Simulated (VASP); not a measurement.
**Moments of K2MnS2 against U**

How do the moments of K2MnS2 change with U? The starting structure is a measured crystal structure from the Crystallography Open Database. The reference starts from antiferromagnetic moments, in one pattern that fits into this cell.

Main program and level: VASP 6.6.1; Kohn-Sham DFT with plane waves and PAW; PBEsol, PBEsol+U (Mn d 1 eV), PBEsol+U (Mn d 2 eV) and PBEsol+U (Mn d 4 eV).

**1. The starting structure**

The structure is orthorhombic, space group Ibam (No. 72). The conventional cell has a = 6.932 Å, b = 12.636 Å, c = 6.179 Å, α = 90.00°, β = 90.00°, γ = 90.00°. Nearest to Mn lie 4 S at 2.44 Å. K has 6 S at 3.15 to 3.79 Å and 2 Mn at 3.40 Å and 2 K at 3.76 Å nearest. Nearest to S lie 2 Mn at 2.44 Å and 6 K at 3.15 to 3.79 Å. Farther neighbours and most contacts between anions are not listed.

**2. Run with PBEsol**

PBEsol restores the gradient expansion of exchange and is tuned for the cells of solids.

INCAR reads:

```
SYSTEM = K2MnS2
PREC = Accurate
ENCUT = 400
EDIFF = 1E-06
NELM = 150
ISMEAR = 1
SIGMA = 0.15
LREAL = .FALSE.
ALGO = Normal
GGA = PS
NBANDS = 58
ISPIN = 2
MAGMOM = 4 -4 0 0 0 0 0 0 0 0
LMAXMIX = 4
LORBIT = 11
LWAVE = .FALSE.
LCHARG = .FALSE.
KPAR = 8
```

POSCAR reads:

```
K2MnS2
1.0
   -3.4660000000      6.3180000000      3.0895000000
    3.4660000000     -6.3180000000      3.0895000000
    3.4660000000      6.3180000000     -3.0895000000
Mn K S
2 4 4
Direct
    0.7500000000      0.7500000000      0.0000000000
    0.2500000000      0.2500000000      0.0000000000
    0.6478000000      0.1550000000      0.8028000000
    0.3522000000      0.8450000000      0.1972000000
    0.8522000000      0.6550000000      0.5072000000
    0.1478000000      0.3450000000      0.4928000000
    0.3965000000      0.3047000000      0.7012000000
    0.6035000000      0.6953000000      0.2988000000
    0.1035000000      0.8047000000      0.9082000000
    0.8965000000      0.1953000000      0.0918000000
```

KPOINTS reads:

```
Automatic mesh
0
Gamma
6 6 6
0 0 0
```

Potentials, in the order of the species: Mn_pv, K_sv and S (PBE family, release 64).

Run with:

```
> mpirun -np 8 vasp_std
```

The program printed:

```text
[banner, memory and clock lines left out]
running    8 mpi-ranks, on    1 nodes
 distrk:  each k-point on    1 cores,    8 groups
 distr:  one band on    1 cores,    1 groups

 POSCAR found type information on POSCAR MnK S
 POSCAR found :  3 types and      10 ions
|                                                                             |
|           W    W    AA    RRRRR   N    N  II  N    N   GGGG   !!!           |
|           W    W   A  A   R    R  NN   N  II  NN   N  G    G  !!!           |
|           W    W  A    A  R    R  N N  N  II  N N  N  G       !!!           |
|           W WW W  AAAAAA  RRRRR   N  N N  II  N  N N  G  GGG   !            |
|           WW  WW  A    A  R   R   N   NN  II  N   NN  G    G                |
|           W    W  A    A  R    R  N    N  II  N    N   GGGG   !!!           |
|                                                                             |
|     For optimal performance we recommend to set                             |
|       NCORE = 2 up to number-of-cores-per-socket                            |
|     NCORE specifies how many cores store one orbital (NPAR=cpu/NCORE).      |
|     This setting can greatly improve the performance of VASP for DFT.       |
|     The default, NCORE=1 might be grossly inefficient on modern             |
|     multi-core architectures or massively parallel machines. Do your        |
|     Unfortunately you need to use the default for GW and RPA                |
|     calculations (for HF NCORE is supported but not extensively tested      |
|     yet).                                                                   |
|                                                                             |

|                                                                             |
|               ----> ADVICE to this user running VASP <----                  |
|                                                                             |
|     You enforced a specific xc type in the INCAR file but a different       |
|     [... a line on the potential file left out ...]
|     I HOPE YOU KNOW WHAT YOU ARE DOING!                                     |
|                                                                             |

 LDA part: xc-table for (Slater+PW92), standard interpolation
 POSCAR, INCAR and KPOINTS ok, starting setup
 FFT: planning ... GRIDC
 FFT: planning ... GRID_SOFT
 FFT: planning ... GRID
 WAVECAR not read
 entering main loop
       N       E                     dE             d eps       ncg     rms          rms(c)
DAV:   1     0.662230665687E+03    0.66223E+03   -0.37216E+04 11920   0.115E+03
DAV:   2     0.653020569321E+01   -0.65570E+03   -0.62960E+03 11880   0.349E+02
DAV:   3    -0.536564851466E+02   -0.60187E+02   -0.59729E+02 15880   0.995E+01
DAV:   4    -0.556288402537E+02   -0.19724E+01   -0.19627E+01 14000   0.169E+01
DAV:   5    -0.557694115363E+02   -0.14057E+00   -0.14052E+00 18632   0.361E+00    0.173E+01
DAV:   6    -0.527494887506E+02    0.30199E+01   -0.38733E+01 13342   0.346E+01    0.205E+01
DAV:   7    -0.512830865269E+02    0.14664E+01   -0.10688E+01 13302   0.240E+01    0.105E+01
DAV:   8    -0.514091771309E+02   -0.12609E+00   -0.15480E+00 13152   0.393E+00    0.583E+00
DAV:   9    -0.513402957297E+02    0.68881E-01   -0.58833E-01 14338   0.459E+00    0.202E+00
DAV:  10    -0.513612718199E+02   -0.20976E-01   -0.14461E-01 12776   0.229E+00    0.721E-01
DAV:  11    -0.513631684495E+02   -0.18966E-02   -0.24588E-02 13062   0.517E-01    0.406E-01
DAV:  12    -0.513648034365E+02   -0.16350E-02   -0.41935E-03 12504   0.393E-01    0.204E-01
DAV:  13    -0.513656185665E+02   -0.81513E-03   -0.80521E-04 13928   0.102E-01    0.101E-01
DAV:  14    -0.513659986117E+02   -0.38005E-03   -0.36166E-04 12696   0.789E-02    0.484E-02
DAV:  15    -0.513660518603E+02   -0.53249E-04   -0.65834E-05 13760   0.274E-02    0.255E-02
DAV:  16    -0.513660622221E+02   -0.10362E-04   -0.89421E-06 11552   0.151E-02    0.846E-03
DAV:  17    -0.513660647235E+02   -0.25015E-05   -0.42958E-06 10032   0.988E-03    0.368E-03
DAV:  18    -0.513660647212E+02    0.23083E-08   -0.71040E-07  8016   0.392E-03
   1 F= -.51366065E+02 E0= -.51372055E+02  d E =0.179697E-01  mag=     0.0000
```

Elapsed: 5.6 min, on 8 MPI ranks of AMD EPYC 7R43, shared host; peak memory 7.7 GiB; 45 min of CPU time.

Lines that name or quote the potential files are left out of all logs, and their timing lines are given in words.

Parts of OUTCAR (step 2):

```text
ion  position               nearest neighbor table
   1  0.750  0.750  0.000-   9 2.44   8 2.44   7 2.44  10 2.44   2 3.09   2 3.09   3 3.40   4 3.40
                             6 3.40   5 3.40
   2  0.250  0.250  0.000-  10 2.44   8 2.44   7 2.44   9 2.44   1 3.09   1 3.09   3 3.40   4 3.40
                             5 3.40   6 3.40
   3  0.648  0.155  0.803-  10 3.15   8 3.24   1 3.40   2 3.40   6 3.76   6 3.76
   4  0.352  0.845  0.197-   9 3.15   7 3.24   1 3.40   2 3.40   5 3.76   5 3.76
   5  0.852  0.655  0.507-   8 3.15  10 3.24   2 3.40   1 3.40   4 3.76   4 3.76
   6  0.148  0.345  0.493-   7 3.15   9 3.24   1 3.40   2 3.40   3 3.76   3 3.76
   7  0.397  0.305  0.701-   1 2.44   2 2.44   6 3.15   4 3.24
   8  0.603  0.695  0.299-   1 2.44   2 2.44   5 3.15   3 3.24
   9  0.103  0.805  0.908-   1 2.44   2 2.44   4 3.15   6 3.24
  10  0.897  0.195  0.092-   2 2.44   1 2.44   3 3.15   5 3.24

  LATTYP: Found a body centered orthorhombic cell.
 ALAT       =     6.1790000000
 B/A-ratio  =     1.1218643793
 C/A-ratio  =     2.0449910989

 Subroutine GETGRP returns: Found  8 space group operations
 (whereof  4 operations were pure point group operations)

The static configuration has the point symmetry C_2h.
 The point group associated with its full space group is D_2h.

 Found     46 irreducible k-points:

   k-points           NKPTS =     46   k-points in BZ     NKDIM =     46   number of bands    NBANDS=     58

   dimension x,y,z NGX =    54 NGY =   54 NGZ =   54
   dimension x,y,z NGXF=   108 NGYF=  108 NGZF=  108

   ENCUT  =  400.0 eV  29.40 Ry    5.42 a.u.  12.79 12.79 12.79*2*pi/ulx,y,z

   NELECT =      86.0000    total number of electrons

 k-points in reciprocal lattice and weights: Automatic mesh
   0.00000000  0.00000000  0.00000000       0.005
   0.16666667  0.00000000 -0.00000000       0.019
   0.33333333 -0.00000000  0.00000000       0.019
   0.50000000  0.00000000 -0.00000000       0.009
   0.00000000  0.16666667  0.00000000       0.019
   0.16666667  0.16666667  0.00000000       0.037
   0.33333333  0.16666667  0.00000000       0.037
   0.50000000  0.16666667  0.00000000       0.037
  -0.33333333  0.16666667  0.00000000       0.037
[...]
-0.33333333 -0.33333333  0.33333333       0.009
   0.50000000  0.50000000  0.50000000       0.005

 average (electrostatic) potential at core
       1 -72.0468       2 -72.0468       3 -35.3113       4 -35.3113       5 -35.3113
       6 -35.3113       7 -88.6952       8 -88.6952       9 -88.6952      10 -88.6952

 E-fermi :   1.6772

 spin component 1
 k-point     1 :       0.0000    0.0000    0.0000
  band No.  band energies     occupation
    ...
     39       0.4718      1.00000
     40       0.6366      1.00000
     41       1.1426      1.00000
     42       1.4650      1.03122
     43       1.5477      1.00442
     44       3.6537     -0.00000
     45       3.8181     -0.00000
     46       3.9617     -0.00000
     47       4.0660     -0.00000
     48       4.1055     -0.00000
    ...

 k-point     2 :       0.1667    0.0000   -0.0000
  band No.  band energies     occupation
    ...
     39       0.4728      1.00000
     40       0.7985      1.00000
     41       1.0561      1.00000
     42       1.4709      1.03263
     43       1.5690      0.96712
     44       3.7921     -0.00000
     45       3.8756     -0.00000
     46       3.9316     -0.00000
     47       4.0510     -0.00000
     48       4.1440     -0.00000
    ...

 k-point     3 :       0.3333   -0.0000    0.0000
  band No.  band energies     occupation
    ...
     39       0.6048      1.00000
     40       0.9012      1.00000
     41       0.9672      1.00000
     42       1.5030      1.03478
     43       1.6080      0.84816
     44       3.8332     -0.00000
     45       3.9119     -0.00000
     46       3.9868     -0.00000
     47       4.0279     -0.00000
     48       4.1370     -0.00000
    ...

 k-point     4 :       0.5000    0.0000   -0.0000
  band No.  band energies     occupation
    ...
     39       0.6655      1.00000
     40       0.8811      1.00000
     41       0.9923      1.00000
     42       1.5311      1.02215
     43       1.6188      0.80312
     44       3.8205     -0.00000
     45       3.9521     -0.00000
     46       3.9971     -0.00000
     47       3.9999     -0.00000
     48       4.1313     -0.00000
    ...

 k-point     5 :       0.0000    0.1667    0.0000
  band No.  band energies     occupation
    ...
     39       0.4706      1.00000
     40       0.8273      1.00000
     41       1.0537      1.00000
     42       1.4374      1.02314
     43       1.5647      0.97603
     44       3.8329     -0.00000
     45       3.8783     -0.00000
     46       3.9383     -0.00000
     47       4.0762     -0.00000
     48       4.1113     -0.00000
    ...

 k-point     6 :       0.1667    0.1667    0.0000
  band No.  band energies     occupation
    ...
     39       0.6137      1.00000
     40       0.9216      1.00000
     41       0.9760      1.00000
     42       1.4902      1.03539
     43       1.6085      0.84620
     44       3.8721     -0.00000
     45       3.9244     -0.00000
     46       3.9692     -0.00000
     47       4.0695     -0.00000
     48       4.0900     -0.00000
    ...

  Total       -3.5263601     -3.5607654     -6.0482985     -0.0000000      0.0000000      0.0000000
  in kB      -20.8776141    -21.0813090    -35.8086070     -0.0000000      0.0000000      0.0000000
  external PRESSURE =     -25.9225100 kB  Pullay stress =       0.0000000 kB

  energy-cutoff  :      400.00
  volume of cell :      270.62
      direct lattice vectors                 reciprocal lattice vectors
    -3.466000000  6.318000000  3.089500000     0.000000000  0.079138968  0.161838485
     3.466000000 -6.318000000  3.089500000     0.144258511  0.000000000  0.161838485
     3.466000000  6.318000000 -3.089500000     0.144258511  0.079138968  0.000000000

 POSITION                                       TOTAL-FORCE (eV/Angst)
 -----------------------------------------------------------------------------------
      0.00000      0.00000      4.63425        -0.000000      0.000000      0.000000
      0.00000      0.00000      1.54475         0.000000      0.000000      0.000000
      1.07446      8.18560      0.00000         0.063504     -0.059089      0.000000
      2.39154     -1.86760      3.08950        -0.063504      0.059089      0.000000
      1.07446      4.45040      3.08950         0.063504      0.059089      0.000000
      2.39154      1.86760     -0.00000        -0.063504     -0.059089      0.000000
      2.11218      5.01017     -0.00000         0.415064      0.442014      0.000000
      1.35382      1.30783      3.08950        -0.415064     -0.442014     -0.000000
      5.57818      1.30783     -0.00000         0.415064     -0.442014     -0.000000
     -2.11218      5.01017      3.08950        -0.415064      0.442014      0.000000
 -----------------------------------------------------------------------------------
    total drift:                                0.000000     -0.000000      0.000000

  FREE ENERGIE OF THE ION-ELECTRON SYSTEM (eV)
  ---------------------------------------------------
  free  energy   TOTEN  =       -51.3660647212 eV

  energy  without entropy=      -51.3840344697  energy(sigma->0) =      -51.37205464

 total charge
# of ion       s       p       d       tot
------------------------------------------
    1        0.264   6.221   4.967  11.452
    2        0.264   6.221   4.967  11.452
    3        1.960   5.563   0.032   7.556
    4        1.960   5.563   0.032   7.556
    5        1.960   5.563   0.032   7.556
    6        1.960   5.563   0.032   7.556
    7        1.313   2.383   0.000   3.696
    8        1.313   2.383   0.000   3.696
    9        1.313   2.383   0.000   3.696
   10        1.313   2.383   0.000   3.696
--------------------------------------------------
tot         13.619  44.227  10.064  67.910

 magnetization (x)
# of ion       s       p       d       tot
------------------------------------------
    1        0.029   0.050   3.918   3.997
    2       -0.029  -0.050  -3.918  -3.997
    3        0.000   0.000   0.000   0.000
    4        0.000   0.000   0.000   0.000
    5        0.000   0.000   0.000   0.000
    6        0.000   0.000   0.000   0.000
    7        0.000   0.000   0.000   0.000
    8        0.000   0.000   0.000   0.000
    9        0.000   0.000   0.000   0.000
   10        0.000   0.000   0.000   0.000
--------------------------------------------------
tot          0.000   0.000   0.000   0.000

[... 1 further part left out ...]
```

The PAW data sets were made with PBE, which is usual practice but a small mismatch for other functionals. At this level the cell is under a tension of 2.6 GPa, so at these settings it is away from equilibrium. Methfessel-Paxton smearing is not meant for a cell with a gap.

PBEsol: the moments inside the Mn spheres have a mean size of 4.00 μB, and the cell carries 0.00 μB, with a gap of 2.02 eV on the mesh.

**3. Run with PBEsol+U (Mn d 1 eV)**

The U is chosen by hand, not computed for this crystal, and pushes the named shell towards whole occupations. Against step 2 the input has LDAU = .TRUE., LDAUTYPE = 2, LDAUL = 2 -1 -1, LDAUU = 1 0 0, LDAUJ = 0 0 0, LDAUPRINT = 1 and LASPH = .TRUE..

Edit INCAR of step 2 so:

```diff
@@ -13,2 +13,9 @@
 MAGMOM = 4 -4 0 0 0 0 0 0 0 0
+LDAU = .TRUE.
+LDAUTYPE = 2
+LDAUL = 2 -1 -1
+LDAUU = 1 0 0
+LDAUJ = 0 0 0
+LDAUPRINT = 1
+LASPH = .TRUE.
 LMAXMIX = 4
```

POSCAR is that of step 2.

KPOINTS is that of step 2.

Run with:

```
> mpirun -np 8 vasp_std
```

The program printed:

```text
[banner, memory and clock lines left out]
running    8 mpi-ranks, on    1 nodes
[...]
[... a notice as in an earlier step ...]

 [... a notice as in an earlier step ...]

 LDA part: xc-table for (Slater+PW92), standard interpolation
 POSCAR, INCAR and KPOINTS ok, starting setup
[...]
entering main loop
       N       E                     dE             d eps       ncg     rms          rms(c)
DAV:   1     0.664136610825E+03    0.66414E+03   -0.37221E+04 11920   0.115E+03
DAV:   2     0.805059925708E+01   -0.65609E+03   -0.63034E+03 11880   0.349E+02
DAV:   3    -0.520747238280E+02   -0.60125E+02   -0.59678E+02 15840   0.995E+01
DAV:   4    -0.540440728748E+02   -0.19693E+01   -0.19598E+01 14024   0.169E+01
[...]
DAV:  16    -0.504772254714E+02   -0.22041E-05   -0.38698E-06 11256   0.101E-02    0.868E-03
DAV:  17    -0.504772266302E+02   -0.11588E-05   -0.28878E-06  9752   0.704E-03    0.264E-03
DAV:  18    -0.504772267934E+02   -0.16319E-06   -0.20703E-07  8080   0.257E-03
   1 F= -.50477227E+02 E0= -.50482789E+02  d E =0.166881E-01  mag=     0.0000
```

It took 5.4 min on 8 MPI ranks; peak memory 7.6 GiB.

Parts of OUTCAR (step 3):

```text
  Total       -2.6476501     -2.7649706     -4.3777079      0.0000000      0.0000000      0.0000000
  in kB      -15.6752620    -16.3698512    -25.9179706      0.0000000      0.0000000      0.0000000
  external PRESSURE =     -19.3210280 kB  Pullay stress =       0.0000000 kB

 POSITION                                       TOTAL-FORCE (eV/Angst)
 -----------------------------------------------------------------------------------
      0.00000      0.00000      4.63425        -0.000000     -0.000000     -0.000000
      0.00000      0.00000      1.54475        -0.000000     -0.000000     -0.000000
      1.07446      8.18560      0.00000         0.050395     -0.048470     -0.000000
      2.39154     -1.86760      3.08950        -0.050395      0.048470      0.000000
      1.07446      4.45040      3.08950         0.050395      0.048470     -0.000000
      2.39154      1.86760     -0.00000        -0.050395     -0.048470      0.000000
      2.11218      5.01017     -0.00000         0.264790      0.296445     -0.000000
      1.35382      1.30783      3.08950        -0.264790     -0.296445      0.000000
      5.57818      1.30783     -0.00000         0.264790     -0.296445      0.000000
     -2.11218      5.01017      3.08950        -0.264790      0.296445      0.000000
 -----------------------------------------------------------------------------------
    total drift:                                0.000000     -0.000000      0.000000

  FREE ENERGIE OF THE ION-ELECTRON SYSTEM (eV)
  ---------------------------------------------------
  free  energy   TOTEN  =       -50.4772267934 eV

  energy  without entropy=      -50.4939148471  energy(sigma->0) =      -50.48278948

 magnetization (x)
# of ion       s       p       d       tot
------------------------------------------
    1        0.030   0.051   4.057   4.138
    2       -0.030  -0.051  -4.057  -4.138
    3        0.000   0.000   0.000   0.000
    4        0.000   0.000   0.000   0.000
    5        0.000   0.000   0.000   0.000
    6        0.000   0.000   0.000   0.000
    7        0.000   0.000   0.000   0.000
    8        0.000   0.000   0.000   0.000
    9        0.000   0.000   0.000   0.000
   10        0.000   0.000   0.000   0.000
--------------------------------------------------
tot          0.000   0.000   0.000   0.000

[... 2 parts as in an earlier step ...]

[... 1 further part left out ...]
[key lines of the parts left out:]
E-fermi :   1.5120
```

PBEsol+U (Mn d 1 eV): the moments inside the Mn spheres have a mean size of 4.14 μB, and the cell carries 0.00 μB, with a gap of 2.21 eV on the mesh.

(Continued in part 2 of 2.)

[Lines on the potential files, build, host, timing and source positions are cut from VASP's logs without a mark.]

[Logs are printed without paths, hosts, clocks, repeated set-up lines and the standing remarks that a program may print on its own settings, such as how far it seeks lower states.]

[Hosts, paths, dates, database ids (printed as entryN), source tags and the programs' standing remarks are cut or masked in the printed files.]
